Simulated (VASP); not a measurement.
Wanted: an ASE script for a VASP 6.6.1 run.

| Quantity | Value |
| --- | --- |
| Task | single point |
| Functional | revPBE |
| Dispersion | D4 |
| Potentials or basis | VASP PAW PBE potentials, release 54 (Nb_sv, Ga_d, C) |
| Cutoff | 520 eV |
| k mesh | 10 × 10 × 2 |
| Occupations | gaussian, width 0.05 eV |
| Spin | no spin polarisation |
| Further INCAR settings | ALGO = Normal; EDIFF = 1.00e-06; NBANDS = 53 |

The structure of Nb2GaC lies in Nb2GaC.cif:

```cif
data_Nb2GaC
_cell_length_a 3.14974895
_cell_length_b 3.14974895
_cell_length_c 13.59695923
_cell_angle_alpha 90.00000000
_cell_angle_beta 90.00000000
_cell_angle_gamma 120.00000000
_space_group_name_H-M_alt 'P1'
_space_group_name_Hall 'P 1'
_space_group_IT_number 1
loop_
_space_group_symop_operation_xyz
'x,y,z'
loop_
_atom_site_label
_atom_site_type_symbol
_atom_site_symmetry_multiplicity
_atom_site_Wyckoff_symbol
_atom_site_fract_x
_atom_site_fract_y
_atom_site_fract_z
_atom_site_occupancy
Nb1 Nb 1 a 0.6666666667 0.3333333333 0.5905806100 1
Nb2 Nb 1 a 0.3333333333 0.6666666667 0.4094193900 1
Nb3 Nb 1 a 0.3333333333 0.6666666667 0.0905806100 1
Nb4 Nb 1 a 0.6666666667 0.3333333333 0.9094193900 1
Ga1 Ga 1 a 0.3333333333 0.6666666667 0.7500000000 1
Ga2 Ga 1 a 0.6666666667 0.3333333333 0.2500000000 1
C1 C 1 a 0.0000000000 0.0000000000 0.5000000000 1
C2 C 1 a 0.0000000000 0.0000000000 0.0000000000 1
```

The cell comes from a database or a generator and needn't be the stable form of this composition.

The input as run:

run.py

```python
from ase.calculators.vasp import Vasp
from ase.dft.bandgap import bandgap
from ase.io import read

atoms = read('Nb2GaC.cif')
calc = Vasp(
    directory='calc',
    xc='revpbe',
    pp='PBE',
    setups='recommended',
    pp_version='54',
    prec='Accurate',
    encut=520,
    ediff=1e-06,
    ismear=0,
    sigma=0.05,
    lreal=False,
    lasph=True,
    nelm=100,
    algo='Normal',
    isif=2,
    lwave=False,
    lcharg=False,
    ivdw=13,
    kpts=[10, 10, 2],
    gamma=True,
    nbands=53,
)
atoms.calc = calc

print('energy (eV):', atoms.get_potential_energy())
print('free energy (eV):', atoms.get_potential_energy(force_consistent=True))
print('forces (eV/A):')
print(atoms.get_forces())
print('stress (eV/A^3, Voigt):', atoms.get_stress())
print('Fermi level (eV):', calc.get_fermi_level())
gap, top, bottom = bandgap(calc)
print('band gap (eV):', gap, 'from (spin, k, band)', top, 'to', bottom)
```

Potentials or basis: VASP PAW PBE potentials, release 54 (Nb_sv, Ga_d, C).

Launch:

```console
$ python run.py
```

It gave:

| Item | Value |
| --- | --- |
| Pressure | -6.0 GPa |
| Largest force | 0.583 eV/Å |
| Band gap on the k mesh | none (metal or under the smearing width) |
| Dispersion energy per atom | -0.600 eV |

Caveat: the PAW data sets were made with another functional, which shifts forces and pressure a little; pairwise dispersion overbinds metals, which lowers pressure and volume.

Wall time 120 s on 1 thread of Intel(R) Xeon(R) 6975P-C (Granite Rapids), with other jobs on the host, peak memory 0.32 GiB.
